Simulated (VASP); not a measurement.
# CuTe in VASP: a series of runs

One slab, CuTe, is run at these levels: PBE+D3(BJ); tasks: relaxation of cell and atoms.

Everything below comes from runs of VASP 6.6.1. Logs are shortened: lines on timing, memory, paths and dates and some standing lists are left out, and cuts for length are marked.

## Step 1: The structure

The cell holds a slab with vacuum, 4 atoms: a = 3.155 Å, b = 4.092 Å, c = 21.877 Å, α = 90.00°, β = 90.00°, γ = 90.00°.

## Step 2: Relaxation of cell and atoms, PBE+D3(BJ)

Input file INCAR:

```
SYSTEM = CuTe
PREC = Accurate ; ENCUT = 600
EDIFF = 1E-6 ; ISMEAR = 0
SIGMA = 0.03 ; LREAL = .FALSE.
LASPH = .TRUE. ; NELM = 80
ALGO = Normal ; ISIF = 3
LWAVE = .FALSE. ; LCHARG = .FALSE.
GGA = PE ; IVDW = 12
IBRION = 2 ; NSW = 90
EDIFFG = -0.01 ; LATTICE_CONSTRAINTS = .TRUE. .TRUE. .FALSE.
KPAR = 2
```

Input file KPOINTS:

```
regular mesh
0
G
  10 8 1
  0 0 0
```

Input file POSCAR:

```
CuTe
1.0
    3.1550000000      0.0000000000      0.0000000000
    0.0000000000      4.0920000000      0.0000000000
    0.0000000000      0.0000000000     21.8772744000
Te Cu
2 2
Direct
    0.0000000000      0.0000000000      0.4113858000
    0.5000000000      0.5000000000      0.5886142000
    0.0000000000      0.5000000000      0.4849607000
    0.5000000000      0.0000000000      0.5150393000
```

Potentials or basis: VASP PAW PBE potentials, release 64 (Te, Cu).

Command:

```console
> cat potpaw_PBE.64/Te/POTCAR potpaw_PBE.64/Cu/POTCAR > POTCAR
> mpirun -np 2 vasp_std > vasp.out
```

OUTCAR:

```text
SYSTEM = CuTe
   PREC = Accurate
   ENCUT = 600
   EDIFF = 1E-6
   ISMEAR = 0
   LREAL = .FALSE.
   LASPH = .TRUE.
   NELM = 80
   ISIF = 3
   GGA = PE
   IVDW = 12
   IBRION = 2
   NSW = 90
   EDIFFG = -0.01
 IVDW          = 12

 ion  position               nearest neighbor table
   1  0.000  0.000  0.411-   3 2.60   3 2.60   4 2.76   4 2.76
   2  0.500  0.500  0.589-   4 2.60   4 2.60   3 2.76   3 2.76
   3  0.000  0.500  0.485-   1 2.60   1 2.60   4 2.67   4 2.67   4 2.67   4 2.67   2 2.76   2 2.76

   4  0.500  0.000  0.515-   2 2.60   2 2.60   3 2.67   3 2.67   3 2.67   3 2.67   1 2.76   1 2.76

  LATTYP: Found a simple orthorhombic cell.
 ALAT       =     3.1550000000
 B/A-ratio  =     1.2969889065
 C/A-ratio  =     6.9341598732

  Lattice vectors:

 A1 = (   3.1550000000,   0.0000000000,   0.0000000000)
 A2 = (   0.0000000000,   4.0920000000,   0.0000000000)
 A3 = (   0.0000000000,   0.0000000000,  21.8772744000)

Analysis of symmetry for initial positions (statically):
=====================================================================
 Subroutine PRICEL returns:
 Original cell was already a primitive cell.

 Routine SETGRP: Setting up the symmetry group for a
 simple orthorhombic supercell.

 Subroutine GETGRP returns: Found  8 space group operations
 (whereof  4 operations were pure point group operations)
 out of a pool of  8 trial point group operations.

The static configuration has the point symmetry C_2v.
 The point group associated with its full space group is D_2h.

Analysis of symmetry for dynamics (positions and initial velocities):
=====================================================================
 Subroutine PRICEL returns:
 Original cell was already a primitive cell.

 Routine SETGRP: Setting up the symmetry group for a
 simple orthorhombic supercell.

 Subroutine GETGRP returns: Found  8 space group operations
 (whereof  4 operations were pure point group operations)
 out of a pool of  8 trial point group operations.

The dynamic configuration has the point symmetry C_2v.
 The point group associated with its full space group is D_2h.

 Subroutine INISYM returns: Found  8 space group operations
 (whereof  4 operations are pure point group operations),
 and found     1 'primitive' translations

----------------------------------------------------------------------------------------

                                     Primitive cell

  volume of cell :     282.4413

  direct lattice vectors                    reciprocal lattice vectors
     3.155000000  0.000000000  0.000000000     0.316957211  0.000000000  0.000000000
     0.000000000  4.092000000  0.000000000     0.000000000  0.244379277  0.000000000
     0.000000000  0.000000000 21.877274400     0.000000000  0.000000000  0.045709533

  length of vectors
     3.155000000  4.092000000 21.877274400     0.316957211  0.244379277  0.045709533

  position of ions in fractional coordinates (direct lattice)
     0.000000000  0.000000000  0.411385800
     0.500000000  0.500000000  0.588614200
     0.000000000  0.500000000  0.484960700
     0.500000000  0.000000000  0.515039300

  ion indices of the primitive-cell ions
   primitive index   ion index
                 1           1
                 2           2
                 3           3
                 4           4

----------------------------------------------------------------------------------------

 KPOINTS: regular mesh

Automatic generation of k-mesh.
 Grid dimensions read from file:
 generate k-points for:   10    8    1

 Generating k-lattice:

  Cartesian coordinates                     Fractional coordinates (reciprocal lattice)
     0.031695721  0.000000000  0.000000000     0.100000000  0.000000000  0.000000000
     0.000000000  0.030547410  0.000000000     0.000000000  0.125000000  0.000000000
     0.000000000  0.000000000  0.045709533     0.000000000  0.000000000  1.000000000

  Length of vectors
     0.031695721  0.030547410  0.045709533

  Shift w.r.t. Gamma in fractional coordinates (k-lattice)
     0.000000000  0.000000000  0.000000000

 Subroutine IBZKPT returns following result:
 ===========================================

 Found     30 irreducible k-points:

 Following reciprocal coordinates:
            Coordinates               Weight
  0.000000  0.000000  0.000000      1.000000
  0.100000  0.000000  0.000000      2.000000
  0.200000  0.000000  0.000000      2.000000
  0.300000  0.000000  0.000000      2.000000
  0.400000  0.000000  0.000000      2.000000
  0.500000  0.000000  0.000000      1.000000
[... 16 lines left out ...]
  0.400000  0.375000  0.000000      4.000000
  0.500000  0.375000  0.000000      2.000000
 [... further k-points ...]
   k-points           NKPTS =     30   k-points in BZ     NKDIM =     30   number of bands    NBANDS=     21
   number of dos      NEDOS =    301   number of ions     NIONS =      4
   total plane-waves  NPLWV = 181440
   dimension x,y,z NGX =    28 NGY =   36 NGZ =  180
   dimension x,y,z NGXF=    56 NGYF=   72 NGZF=  360
   ions per type =               2   2
   NGX,Y,Z   is equivalent  to a cutoff of  14.75, 14.63, 13.68 a.u.
   NGXF,Y,Z  is equivalent  to a cutoff of  29.51, 29.25, 27.36 a.u.
 SYSTEM =  CuTe
   PREC   = accura    normal or accurate (medium, high low for compatibility)
   ISTART =      0    job   : 0-new  1-cont  2-samecut
   ICHARG =      2    charge: 1-file 2-atom 10-const
   ISPIN  =      1    spin polarized calculation?
   LNONCOLLINEAR =      F non collinear calculations
   LSORBIT =      F    spin-orbit coupling
   LASPH  =      T    aspherical Exc in radial PAW
   ENCUT  =  600.0 eV  44.10 Ry    6.64 a.u.   6.30  8.17 43.69*2*pi/ulx,y,z
   NELM   =     80;   NELMIN=  2; NELMDL= -5     # of ELM steps
   EDIFF  = 0.1E-05   stopping-criterion for ELM
   LREAL  =      F    real-space projection
   EDIFFG = -.1E-01   stopping-criterion for IOM
   NSW    =     90    number of steps for IOM
   IBRION =      2    ionic relax: 0-MD 1-quasi-New 2-CG
   NFREE  =      1    steps in history (QN), initial steepest desc. (CG)
   ISIF   =      3    stress and relaxation
   ISYM   =      2    0-nonsym 1-usesym 2-fastsym
   POTIM  = 0.5000    time-step for ionic-motion
   TEBEG  =    0.0;   TEEND  =   0.0 temperature during run
   PSTRESS=    0.0 pullay stress
   NELECT =      34.0000    total number of electrons
   NUPDOWN=      -1.0000    fix difference up-down
   EMIN   =  10.00;   EMAX   =-10.00  energy-range for DOS
   EFERMI =   0.00;   METHOD = LEGACY
   ISMEAR =     0;   SIGMA  =   0.03  broadening in eV -4-tet -1-fermi 0-gaus
   EFERMI_NEDOS =   21; number of points for ismear=-14 and -15
   IALGO  =     38    algorithm
   IMIX   =      4    mixing-type and parameters
     AMIX     =   0.40;   BMIX     =  1.00
     AMIX_MAG =   1.60;   BMIX_MAG =  1.00
  volume/ion in A,a.u.               =      70.61       476.50
  Fermi-wavevector in a.u.,A,eV,Ry     =   0.808336  1.527533  8.890136  0.653407
  Thomas-Fermi vector in A             =   1.917122
   LORBIT       =      0    0 simple, 1 ext, 2 COOP (PROOUT), +10 PAW based schemes
   GGA     = PE    functional components
   LHFCALC =     F    Hartree Fock is set to
   AEXX    =    0.0000 exact exchange contribution
   IVDW    =    12    specifies the selected vdW correction
   LEPSILON=     F    determine dielectric tensor
   LRPA    =     F    only Hartree local field effects (RPA)
 conjugate gradient relaxation of ions
 non-spin polarized calculation
 Gauss-broadening in eV      SIGMA  =   0.03
  energy-cutoff  :      600.00
  volume of cell :      282.44
 maximum number of plane-waves:      9468
 NGX is ok and might be reduce to    28
   NGX = 13   NGY = 17   NGZ = 87

--------------------------------------- Ionic step        1  -------------------------------------------

 number of electron      33.9999992 magnetization

 Free energy of the ion-electron system (eV)
  ---------------------------------------------------
  ext. energy  EPLUGINS =         0.00000000
  ---------------------------------------------------
  free energy    TOTEN  =       -13.94906457 eV

  energy without entropy =      -13.94657744  energy(sigma->0) =      -13.94782100

------------------------ aborting loop because EDIFF is reached ----------------------------------------

 Edisp (eV)   -1.39296

 E8    (eV) :    -0.6530

  FORCE on cell =-STRESS in cart. coord.  units (eV):
  Direction    XX          YY          ZZ          XY          YZ          ZX
  --------------------------------------------------------------------------------------
  -------------------------------------------------------------------------------------
  Total      -0.05361    -1.84032    -0.40260     0.00000     0.00000     0.00000
  in kB      -0.30409   -10.43941    -2.28380     0.00000     0.00000     0.00000
  external pressure =       -4.34 kB  Pullay stress =        0.00 kB
[... 103 lines left out ...]
  FREE ENERGIE OF THE ION-ELECTRON SYSTEM (eV)
  ---------------------------------------------------
  free  energy   TOTEN  =       -15.3694259676 eV

  energy  without entropy=      -15.3666029293  energy(sigma->0) =      -15.36801445

[... ionic steps 4 to 20 ...]

--------------------------------------- Ionic step       21  -------------------------------------------

 number of electron      34.0000009 magnetization

------------------------ aborting loop because EDIFF is reached ----------------------------------------

 Edisp (eV)   -1.43231

 E8    (eV) :    -0.6723
[... 73 lines left out ...]
  energy  without entropy=      -15.3929446843  energy(sigma->0) =      -15.39393110

--------------------------------------- Ionic step       23  -------------------------------------------

 number of electron      34.0000010 magnetization

 Free energy of the ion-electron system (eV)
  ---------------------------------------------------
  ext. energy  EPLUGINS =         0.00000000
  ---------------------------------------------------
  free energy    TOTEN  =       -13.96363304 eV

  energy without entropy =      -13.96166177  energy(sigma->0) =      -13.96264740

 E-fermi :  -0.8940     XC(G=0):  -3.7691

 val. band max:       -0.8952008519   @ k =   0.2000   0.1250   0.0000
 cond. band min:      -0.8544304311   @ k =   0.2000   0.3750   0.0000
 fundamental gap:      0.0407704208
 Fermi energy:        -0.8940357432

 k-point     1 :       0.0000    0.0000    0.0000
  band No.  band energies     occupation
      1     -13.7479      2.00000
      2     -13.1142      2.00000
      3      -7.0020      2.00000
      4      -5.4449      2.00000
      5      -5.0214      2.00000
      6      -4.4458      2.00000
[... 550 lines left out ...]
      5      -4.6919      2.00000
      6      -4.6919      2.00000
[... 13 lines left out ...]
     20       2.1315      0.00000
     21       2.4159      0.00000

 [... further k-points ...]

------------------------ aborting loop because EDIFF is reached ----------------------------------------

 Edisp (eV)   -1.43130

 E8    (eV) :    -0.6718

  FORCE on cell =-STRESS in cart. coord.  units (eV):
  Direction    XX          YY          ZZ          XY          YZ          ZX
  --------------------------------------------------------------------------------------
  -------------------------------------------------------------------------------------
  Total       0.02796    -0.02508    -0.02728     0.00000     0.00000     0.00000
  in kB       0.16249    -0.14579    -0.15855     0.00000     0.00000     0.00000
  external pressure =       -0.05 kB  Pullay stress =        0.00 kB
[... 19 lines left out ...]
  FREE ENERGIE OF THE ION-ELECTRON SYSTEM (eV)
  ---------------------------------------------------
  free  energy   TOTEN  =       -15.3949303289 eV

  energy  without entropy=      -15.3929590558  energy(sigma->0) =      -15.39394469

 reached required accuracy - stopping structural energy minimisation
```

It took 17 min on 2 MPI ranks of AMD EPYC 9R45 (Zen 5), shared host; peak memory 0.61 GiB.

What came out:

```yaml
Free_energy: -15.3949 eV
Relaxed_volume: 68.91 Å³/atom
Relaxed_cell: a = 3.213 Å, b = 3.921 Å, c = 21.877 Å, α = 90.00°, β = 90.00°, γ = 90.00°
Space_group_after_relaxing_to_0.05_Å: Pmmn (No. 59)
Energy_gained_by_relaxing: 13.2 meV/atom
Ionic_steps: 23
Largest_force_after_relaxing: 0.004 eV/Å
Band_gap_on_the_k_mesh: none (metal or under the smearing width)
Dispersion_energy_per_atom: -0.358 eV
```

Forces in eV/Å, atoms in the order of the input:
```
Te   0.000  0.000 -0.004
Te   0.000  0.000  0.004
Cu   0.000  0.000 -0.001
Cu   0.000  0.000  0.001
```

The path:
```csv
step,energy change (eV),largest force (eV/Å),pressure (GPa),volume (Å³)
1,0.0000,0.1182,-0.43,282.44
2,-0.0264,0.1725,0.17,275.99
3,-0.0274,0.1974,0.26,274.78
4,-0.0405,0.1964,0.13,275.26
5,-0.0438,0.2006,0.05,275.52
6,-0.0441,0.2019,0.02,275.62
7,-0.0498,0.1081,-0.09,275.81
8,-0.0509,0.0801,-0.15,275.95
9,-0.0521,0.0164,-0.02,274.17
10,-0.0520,0.0122,0.04,273.93
11,-0.0521,0.0159,0.03,274.12
12,-0.0525,0.0380,-0.06,275.29
13,-0.0525,0.0357,-0.04,275.18
14,-0.0527,0.0213,-0.10,275.31
15,-0.0527,0.0199,-0.03,275.33
16,-0.0528,0.0209,-0.04,275.38
17,-0.0528,0.0210,-0.05,275.49
18,-0.0527,0.0300,0.08,275.06
19,-0.0528,0.0181,0.02,275.37
20,-0.0529,0.0105,0.03,275.45
21,-0.0529,0.0105,0.06,275.47
22,-0.0529,0.0044,-0.01,275.89
23,-0.0529,0.0041,0.00,275.65
```

Final structure:
```
CELL_PARAMETERS angstrom
3.21326 0.00000 0.00000
0.00000 3.92116 0.00000
0.00000 0.00000 21.87727
ATOMIC_POSITIONS crystal
Te 0.00000 0.00000 0.41079
Te 0.50000 0.50000 0.58921
Cu 0.00000 0.50000 0.48824
Cu 0.50000 0.00000 0.51176
```

Levels at points of the mesh, in eV from the Fermi level:
```
           k point  band 13  band 14  band 15  band 16  band 17  band 18  band 19  band 20  band 21
(0.00, 0.00, 0.00)    -1.85    -1.74    -1.72     0.25     1.62     2.20     2.75     3.18     4.08
(0.50, 0.00, 0.00)    -2.34    -2.34    -1.11    -1.11     0.80     0.80     2.25     2.25     5.78
(0.00, 0.50, 0.00)    -2.40    -2.40    -1.89    -1.89     2.49     2.49     2.75     2.75     5.52
(0.50, 0.50, 0.00)    -2.22    -2.22    -1.79    -1.79    -1.49    -1.49     2.99     2.99     3.21
```

Spin-orbit coupling is left out, which matters for the levels of Te.

## Step 3: Relaxation of cell and atoms, PBE+D3(BJ)

This run uses another cell than the first one, of 68.91 Å³/atom, 0.976 times its volume.

Input file INCAR:

```
SYSTEM = CuTe
PREC = Accurate ; ENCUT = 600
EDIFF = 1E-7 ; ISMEAR = 0
SIGMA = 0.03 ; LREAL = .FALSE.
LASPH = .TRUE. ; NELM = 80
ALGO = Normal ; ISIF = 3
LWAVE = .FALSE. ; LCHARG = .FALSE.
GGA = PE ; IVDW = 12
IBRION = 2 ; NSW = 90
EDIFFG = -0.005 ; LATTICE_CONSTRAINTS = .TRUE. .TRUE. .FALSE.
KPAR = 2
```

KPOINTS is that of step 2.

Input file POSCAR:

```
CuTe                                    
1.0
    3.2132643761      0.0000000000      0.0000000000
    0.0000000000      3.9211621269      0.0000000000
    0.0000000000      0.0000000000     21.8772744000
  Te              Cu            
     2     2
Direct
     0.0000000000000000    0.0000000000000000    0.4107910759831523
     0.5000000000000000    0.5000000000000000    0.5892089240168479
     0.0000000000000000    0.5000000000000000    0.4882380670929694
     0.5000000000000000    0.0000000000000000    0.5117619329070305
```

Potentials or basis: VASP PAW PBE potentials, release 64 (Te, Cu).

Command:

```console
> cat potpaw_PBE.64/Te/POTCAR potpaw_PBE.64/Cu/POTCAR > POTCAR
> mpirun -np 2 vasp_std > vasp.out
```

Wall time 2.9 min (2 MPI ranks of AMD EPYC 9R45 (Zen 5), shared host); peak memory 0.53 GiB.

It converged, with:

```yaml
Free_energy: -15.3947 eV
Relaxed_volume: 68.96 Å³/atom
Relaxed_cell: a = 3.215 Å, b = 3.921 Å, c = 21.877 Å, α = 90.00°, β = 90.00°, γ = 90.00°
Space_group_after_relaxing_to_0.05_Å: Pmmn (No. 59)
Energy_gained_by_relaxing: 0.0 meV/atom
Ionic_steps: 2
Band_gap_on_the_k_mesh: none (metal or under the smearing width)
Dispersion_energy_per_atom: -0.358 eV
```

Forces on the atoms (eV/Å):
```
Te   0.000  0.000  0.002
Te   0.000  0.000 -0.002
Cu   0.000  0.000  0.001
Cu   0.000  0.000 -0.001
```

Final structure:
```xyz
4
Lattice="3.2152 0.0000 0.0000 0.0000 3.9213 0.0000 0.0000 0.0000 21.8773" Properties=species:S:1:pos:R:3 pbc="T T T"
Te    0.0000    0.0000    8.9868
Te    1.6076    1.9607   12.8905
Cu    0.0000    1.9607   10.6813
Cu    1.6076    0.0000   11.1960
```

Levels at points of the mesh, in eV from the Fermi level:
| k point | band 13 | band 14 | band 15 | band 16 | band 17 | band 18 | band 19 | band 20 | band 21 |
| --- | --- | --- | --- | --- | --- | --- | --- | --- | --- |
| (0.00, 0.00, 0.00) | -1.84 | -1.74 | -1.72 | 0.25 | 1.61 | 2.21 | 2.74 | 3.18 | 4.08 |
| (0.50, 0.00, 0.00) | -2.33 | -2.33 | -1.10 | -1.10 | 0.80 | 0.80 | 2.26 | 2.26 | 5.78 |
| (0.00, 0.50, 0.00) | -2.40 | -2.40 | -1.89 | -1.89 | 2.50 | 2.50 | 2.74 | 2.74 | 5.53 |
| (0.50, 0.50, 0.00) | -2.22 | -2.22 | -1.78 | -1.78 | -1.49 | -1.49 | 2.99 | 2.99 | 3.21 |

The run has no spin-orbit coupling, so splittings on Te are missing.
